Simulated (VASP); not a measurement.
# AgB2 (P6/mmm) in VASP: a series of runs, part 2 of 3

VASP 6.6.1.

## 4. Single point, r2SCAN

INCAR reads:

```
SYSTEM = AgB2
PREC = Accurate
ENCUT = 520
EDIFF = 1E-6
ISMEAR = 0
SIGMA = 0.05
LREAL = .False.
LASPH = .True.
NELM = 100
ALGO = Normal
ISIF = 2
LWAVE = .False.
LCHARG = .False.
METAGGA = R2SCAN
LMIXTAU = .True.
ADDGRID = .False.
```

KPOINTS reads:

```
regular mesh
0
Gamma
  5 5 4
  0 0 0
```

POSCAR reads:

```
AgB2
1.0
    3.0000000000      0.0000000000      0.0000000000
   -1.5000000000      2.5980762114      0.0000000000
    0.0000000000      0.0000000000      3.2400000000
Ag B
1 2
Direct
    0.0000000000      0.0000000000      0.0000000000
    0.6666666667      0.3333333333      0.5000000000
    0.3333333333      0.6666666667      0.5000000000
```

Potentials or basis: VASP PAW PBE potentials, release 64 (Ag, B).

Started as:

```bash
cat potpaw_PBE.64/Ag/POTCAR potpaw_PBE.64/B/POTCAR > POTCAR
mpirun -np 1 vasp_std > vasp.out
```

OUTCAR:

```text
SYSTEM = AgB2
   PREC = Accurate
   ENCUT = 520
   EDIFF = 1E-6
   ISMEAR = 0
   LREAL = .False.
   LASPH = .True.
   NELM = 100
   ISIF = 2
   METAGGA = R2SCAN

 Found     15 irreducible k-points:

 Following reciprocal coordinates:
            Coordinates               Weight
  0.000000  0.000000  0.000000      1.000000
  0.200000 -0.000000  0.000000      6.000000
  0.400000 -0.000000  0.000000      6.000000
  0.200000  0.200000  0.000000      6.000000
  0.400000  0.200000  0.000000      6.000000
  0.000000  0.000000  0.250000      2.000000
   k-points           NKPTS =     15   k-points in BZ     NKDIM =     15   number of bands    NBANDS=     12
   number of dos      NEDOS =    301   number of ions     NIONS =      3
   total plane-waves  NPLWV =  13824
   dimension x,y,z NGX =    24 NGY =   24 NGZ =   24
   dimension x,y,z NGXF=    48 NGYF=   48 NGZF=   48
   ions per type =               1   2
   NGX,Y,Z   is equivalent  to a cutoff of  13.30, 13.30, 12.31 a.u.
   NGXF,Y,Z  is equivalent  to a cutoff of  26.60, 26.60, 24.63 a.u.
 SYSTEM =  AgB2
   PREC   = accura    normal or accurate (medium, high low for compatibility)
   ISTART =      0    job   : 0-new  1-cont  2-samecut
   ICHARG =      2    charge: 1-file 2-atom 10-const
   ISPIN  =      1    spin polarized calculation?
   LNONCOLLINEAR =      F non collinear calculations
   LSORBIT =      F    spin-orbit coupling
   LASPH  =      T    aspherical Exc in radial PAW
   ENCUT  =  520.0 eV  38.22 Ry    6.18 a.u.   5.58  5.58  6.02*2*pi/ulx,y,z
   NELM   =    100;   NELMIN=  2; NELMDL= -5     # of ELM steps
   EDIFF  = 0.1E-05   stopping-criterion for ELM
   LREAL  =      F    real-space projection
   EDIFFG = 0.1E-04   stopping-criterion for IOM
   NSW    =      0    number of steps for IOM
   IBRION =     -1    ionic relax: 0-MD 1-quasi-New 2-CG
   NFREE  =      0    steps in history (QN), initial steepest desc. (CG)
   ISIF   =      2    stress and relaxation
   ISYM   =      2    0-nonsym 1-usesym 2-fastsym
   POTIM  = 0.5000    time-step for ionic-motion
   TEBEG  =    0.0;   TEEND  =   0.0 temperature during run
   PSTRESS=    0.0 pullay stress
   NELECT =      17.0000    total number of electrons
   NUPDOWN=      -1.0000    fix difference up-down
   EMIN   =  10.00;   EMAX   =-10.00  energy-range for DOS
   EFERMI =   0.00;   METHOD = LEGACY
   ISMEAR =     0;   SIGMA  =   0.05  broadening in eV -4-tet -1-fermi 0-gaus
   EFERMI_NEDOS =   21; number of points for ismear=-14 and -15
   IALGO  =     38    algorithm
   IMIX   =      4    mixing-type and parameters
     AMIX     =   0.40;   BMIX     =  1.00
     AMIX_MAG =   1.60;   BMIX_MAG =  1.00
  volume/ion in A,a.u.               =       8.42        56.81
  Fermi-wavevector in a.u.,A,eV,Ry     =   1.434779  2.711340 28.008838  2.058591
  Thomas-Fermi vector in A             =   2.554150
   LORBIT       =      0    0 simple, 1 ext, 2 COOP (PROOUT), +10 PAW based schemes
   METAGGA = R2SCAN    functional components
   LHFCALC =     F    Hartree Fock is set to
   AEXX    =    0.0000 exact exchange contribution
   IVDW    =     0    specifies the selected vdW correction
   LEPSILON=     F    determine dielectric tensor
   LRPA    =     F    only Hartree local field effects (RPA)
 non-spin polarized calculation
 Gauss-broadening in eV      SIGMA  =   0.05
  energy-cutoff  :      520.00
  volume of cell :       25.25
 maximum number of plane-waves:       698
 NGX is ok and might be reduce to    24
   NGX = 11   NGY = 11   NGZ = 13

 number of electron      16.9999992 magnetization

 Free energy of the ion-electron system (eV)
  ---------------------------------------------------
  ext. energy  EPLUGINS =         0.00000000
  ---------------------------------------------------
  free energy    TOTEN  =       -33.20487615 eV

  energy without entropy =      -33.20275597  energy(sigma->0) =      -33.20381606

 E-fermi :  10.5277     XC(G=0): -14.2659

 val. band max:       10.4935004920   @ k =   0.4000  -0.0000   0.2500
 cond. band min:      10.6835749097   @ k =   0.2000  -0.0000   0.5000
 fundamental gap:      0.1900744177
 Fermi energy:        10.5277036647

 k-point     1 :       0.0000    0.0000    0.0000
  band No.  band energies     occupation
      1      -4.5013      2.00000
      2       3.3588      2.00000
      3       3.7940      2.00000
      4       3.7940      2.00000
      5       5.4294      2.00000
      6       5.4294      2.00000
      7       7.3183      2.00000
      8      11.7373      0.00000
      9      11.7373      0.00000
     10      16.5317      0.00000
     11      16.5317      0.00000
     12      16.7724      0.00000

 k-point     2 :       0.2000   -0.0000    0.0000
  band No.  band energies     occupation
      1      -3.7033      2.00000
      2       3.1398      2.00000
      3       3.6316      2.00000
      4       4.1318      2.00000
      5       4.3023      2.00000
      6       5.3187      2.00000
      7       9.1100      2.00000
      8       9.5654      2.00000
      9       9.7796      2.00000
     10      16.4712      0.00000
     11      17.7884      0.00000
     12      19.1124      0.00000

 k-point     3 :       0.4000   -0.0000    0.0000
  band No.  band energies     occupation
      1      -1.5283      2.00000
      2       1.3379      2.00000
      3       3.1970      2.00000
      4       3.4473      2.00000
      5       5.1447      2.00000
      6       5.5215      2.00000
      7       7.2661      2.00000
      8       7.6082      2.00000
      9      12.8367      0.00000
     10      16.1213      0.00000
     11      16.9149      0.00000
     12      17.8140      0.00000

 k-point     4 :       0.2000    0.2000    0.0000
  band No.  band energies     occupation
      1      -2.2010      2.00000
      2       2.2527      2.00000
      3       3.5121      2.00000
      4       3.5234      2.00000
      5       4.9027      2.00000
      6       4.9899      2.00000
      7       7.4173      2.00000
      8       7.6751      2.00000
      9      12.1735      0.00000
     10      17.0543      0.00000
     11      17.3309      0.00000
     12      19.6818      0.00000

 k-point     5 :       0.4000    0.2000    0.0000
  band No.  band energies     occupation
      1       0.2371      2.00000
      2       0.4831      2.00000
      3       2.6856      2.00000
      4       3.3869      2.00000
      5       4.4917      2.00000
      6       5.9111      2.00000
      7       6.2824      2.00000
      8       6.9970      2.00000
      9      14.9500      0.00000
     10      15.3029      0.00000
     11      18.2820      0.00000
     12      19.7482      0.00000

 k-point     6 :       0.0000    0.0000    0.2500
  band No.  band energies     occupation
      1      -3.7023      2.00000
      2       2.5244      2.00000
      3       4.0865      2.00000
      4       4.0865      2.00000
      5       5.0159      2.00000
      6       5.0159      2.00000
      7       6.0381      2.00000
      8      11.0532      0.00000
      9      11.0532      0.00000
     10      18.1005      0.00000
     11      18.1005      0.00000
     12      18.1591      0.00000

 [... further k-points ...]
[... 5 lines left out ...]
  --------------------------------------------------------------------------------------
  -------------------------------------------------------------------------------------
  Total        6.3679090      6.3679090     12.7046152      0.0000000     -0.0000000      0.0000000
  in kB      404.0073602    404.0073602    806.0350862      0.0000000     -0.0000000      0.0000000
  external PRESSURE =     538.0166022 kB  Pullay stress =       0.0000000 kB

 VOLUME and BASIS-vectors are now :
 -----------------------------------------------------------------------------
  energy-cutoff  :      520.00
  volume of cell :       25.25
      direct lattice vectors                 reciprocal lattice vectors
     3.000000000  0.000000000  0.000000000     0.333333333  0.192450090  0.000000000
    -1.500000000  2.598076211  0.000000000     0.000000000  0.384900179  0.000000000
     0.000000000  0.000000000  3.240000000     0.000000000  0.000000000  0.308641975

 POSITION                                       TOTAL-FORCE (eV/Angst)
 -----------------------------------------------------------------------------------
      0.00000      0.00000      0.00000         0.000000      0.000000     -0.000000
      1.50000      0.86603      1.62000        -0.000000      0.000000     -0.000000
     -0.00000      1.73205      1.62000         0.000000     -0.000000      0.000000
 -----------------------------------------------------------------------------------
    total drift:                               -0.000000      0.000000      0.000000

  FREE ENERGIE OF THE ION-ELECTRON SYSTEM (eV)
  ---------------------------------------------------
  free  energy   TOTEN  =       -33.2048761538 eV

  energy  without entropy=      -33.2027559691  energy(sigma->0) =      -33.20381606
```

OSZICAR:

```text
N       E                     dE             d eps       ncg     rms          rms(c)
DAV:   1     0.500754562653E+02    0.50075E+02   -0.84759E+03   368   0.136E+03
DAV:   2    -0.385473331749E+02   -0.88623E+02   -0.82776E+02   428   0.276E+02
DAV:   3    -0.407241319534E+02   -0.21768E+01   -0.21616E+01   428   0.453E+01
DAV:   4    -0.407350754204E+02   -0.10943E-01   -0.10936E-01   420   0.336E+00
DAV:   5    -0.407351845556E+02   -0.10914E-03   -0.10913E-03   428   0.309E-01    0.195E+01
DAV:   6    -0.333651695536E+02    0.73700E+01   -0.17241E+01   368   0.688E+01    0.182E+01
DAV:   7    -0.332647912955E+02    0.10038E+00   -0.17524E+00   384   0.206E+01    0.869E+00
DAV:   8    -0.331936832064E+02    0.71108E-01   -0.20233E-01   392   0.505E+00    0.170E+00
DAV:   9    -0.331896979652E+02    0.39852E-02   -0.34576E-02   380   0.273E+00    0.417E-01
DAV:  10    -0.332029235641E+02   -0.13226E-01   -0.24345E-02   368   0.187E+00    0.229E-01
DAV:  11    -0.332045385196E+02   -0.16150E-02   -0.19231E-03   392   0.517E-01    0.617E-02
DAV:  12    -0.332047402852E+02   -0.20177E-03   -0.94898E-04   376   0.403E-01    0.469E-02
DAV:  13    -0.332048856914E+02   -0.14541E-03   -0.12076E-04   392   0.143E-01    0.111E-02
DAV:  14    -0.332048745084E+02    0.11183E-04   -0.19770E-05   388   0.635E-02    0.437E-03
DAV:  15    -0.332048769517E+02   -0.24433E-05   -0.24469E-06   368   0.210E-02    0.166E-03
DAV:  16    -0.332048761538E+02    0.79785E-06   -0.53517E-07   192   0.100E-02
   1 F= -.33204876E+02 E0= -.33203816E+02  d E =-.212018E-02
```

Wall time 10 s (1 thread of Intel Xeon 6975P-C (Granite Rapids), shared host); peak memory 0.14 GiB.

The run converged, but some of its settings lie outside the range that counts as converged, so its numbers aren't taken as properties of the crystal.

Results:

- Free energy: -33.2049 eV
- Pressure: 53.8 GPa
- Band gap on the k mesh: none (metal or under the smearing width)

Caveat: the k mesh is coarse (spacing up to 0.48 Å⁻¹), so the values aren't converged; the pressure on the cell as given is tens of GPa; the PAW data sets were made with another functional, which shifts forces and pressure a little.

## 5. Single point, r2SCAN

INCAR is that of step 4.

KPOINTS is that of step 4.

POSCAR reads:

```
AgB2
1.0
    3.0000000000      0.0000000000      0.0000000000
   -1.5000000000      2.5980762114      0.0000000000
    0.0000000000      0.0000000000      3.2400000000
Ag B
1 2
Direct
    0.0172000000      0.0014340000     -0.0107780000
    0.6537670000      0.3220700000      0.4709270000
    0.3421410000      0.7037590000      0.5156140000
```

Potentials or basis: VASP PAW PBE potentials, release 64 (Ag, B).

Started as:

```bash
cat potpaw_PBE.64/Ag/POTCAR potpaw_PBE.64/B/POTCAR > POTCAR
mpirun -np 1 vasp_std > vasp.out
```

OUTCAR:

```text
SYSTEM = AgB2
   PREC = Accurate
   ENCUT = 520
   EDIFF = 1E-6
   ISMEAR = 0
   LREAL = .False.
   LASPH = .True.
   NELM = 100
   ISIF = 2
   METAGGA = R2SCAN

 Found     51 irreducible k-points:

 Following reciprocal coordinates:
            Coordinates               Weight
  0.000000  0.000000  0.000000      1.000000
  0.200000 -0.000000  0.000000      2.000000
  0.000000  0.200000  0.000000      2.000000
 -0.200000  0.200000  0.000000      2.000000
  0.400000 -0.000000  0.000000      2.000000
  0.000000  0.400000  0.000000      2.000000
   k-points           NKPTS =     51   k-points in BZ     NKDIM =     51   number of bands    NBANDS=     12
[... 164 lines left out ...]
 [... further k-points ...]
[... 5 lines left out ...]
  --------------------------------------------------------------------------------------
  -------------------------------------------------------------------------------------
  Total        5.9932842      7.7057899     13.0052604     -0.0474340     -0.0724863     -0.0835148
  in kB      380.2395667    488.8882478    825.1093005     -3.0094136     -4.5988383     -5.2985331
  external PRESSURE =     564.7457050 kB  Pullay stress =       0.0000000 kB

 VOLUME and BASIS-vectors are now :
 -----------------------------------------------------------------------------
  energy-cutoff  :      520.00
  volume of cell :       25.25
      direct lattice vectors                 reciprocal lattice vectors
     3.000000000  0.000000000  0.000000000     0.333333333  0.192450090  0.000000000
    -1.500000000  2.598076211  0.000000000     0.000000000  0.384900179  0.000000000
     0.000000000  0.000000000  3.240000000     0.000000000  0.000000000  0.308641975

 POSITION                                       TOTAL-FORCE (eV/Angst)
 -----------------------------------------------------------------------------------
      0.04945      0.00373      3.20508        -0.369180      0.061259      0.248007
      1.47820      0.83676      1.52580         0.210408      1.785779      1.043544
     -0.02922      1.82842      1.67059         0.158772     -1.847038     -1.291551
 -----------------------------------------------------------------------------------
    total drift:                                0.000079      0.000092     -0.000032

  FREE ENERGIE OF THE ION-ELECTRON SYSTEM (eV)
  ---------------------------------------------------
  free  energy   TOTEN  =       -33.0152263233 eV

  energy  without entropy=      -33.0144254337  energy(sigma->0) =      -33.01482588
```

OSZICAR:

```text
N       E                     dE             d eps       ncg     rms          rms(c)
DAV:   1     0.560376931927E+02    0.56038E+02   -0.85138E+03  1232   0.136E+03
DAV:   2    -0.382274572504E+02   -0.94265E+02   -0.88722E+02  1312   0.285E+02
DAV:   3    -0.405440523331E+02   -0.23166E+01   -0.22620E+01  1512   0.461E+01
DAV:   4    -0.405594796961E+02   -0.15427E-01   -0.15423E-01  1336   0.376E+00
DAV:   5    -0.405596063684E+02   -0.12667E-03   -0.12663E-03  1500   0.335E-01    0.197E+01
DAV:   6    -0.331854770258E+02    0.73741E+01   -0.18048E+01  1348   0.704E+01    0.183E+01
DAV:   7    -0.330756582781E+02    0.10982E+00   -0.19677E+00  1324   0.213E+01    0.881E+00
DAV:   8    -0.330042987176E+02    0.71360E-01   -0.21382E-01  1424   0.558E+00    0.172E+00
DAV:   9    -0.329928551642E+02    0.11444E-01   -0.44406E-02  1340   0.318E+00    0.540E-01
DAV:  10    -0.330119829769E+02   -0.19128E-01   -0.33266E-02  1340   0.220E+00    0.299E-01
DAV:  11    -0.330134210064E+02   -0.14380E-02   -0.16432E-03  1376   0.457E-01    0.143E-01
DAV:  12    -0.330150791638E+02   -0.16582E-02   -0.26049E-03  1316   0.656E-01    0.522E-02
DAV:  13    -0.330152168871E+02   -0.13772E-03   -0.14768E-04  1332   0.147E-01    0.113E-02
DAV:  14    -0.330152243594E+02   -0.74723E-05   -0.27381E-05  1376   0.747E-02    0.481E-03
DAV:  15    -0.330152261290E+02   -0.17696E-05   -0.24523E-06  1288   0.177E-02    0.165E-03
DAV:  16    -0.330152263233E+02   -0.19433E-06   -0.43589E-07   712   0.977E-03
   1 F= -.33015226E+02 E0= -.33014826E+02  d E =-.800890E-03
```

It took 20 s on 1 thread of Intel Xeon 6975P-C (Granite Rapids), shared host; peak memory 0.15 GiB.

These settings aren't checked as converged: the numbers below hold their error.

Results:

```
Free energy            : -33.0152 eV
Pressure               : 56.5 GPa
Largest force          : 2.259 eV/Å
Band gap on the k mesh : none (metal or under the smearing width)
```

Caveat: the k mesh is coarse (spacing up to 0.48 Å⁻¹), so the values aren't converged; the PAW data sets were made with another functional, which shifts forces and pressure a little.

(Part 2 of 3 ends here.)
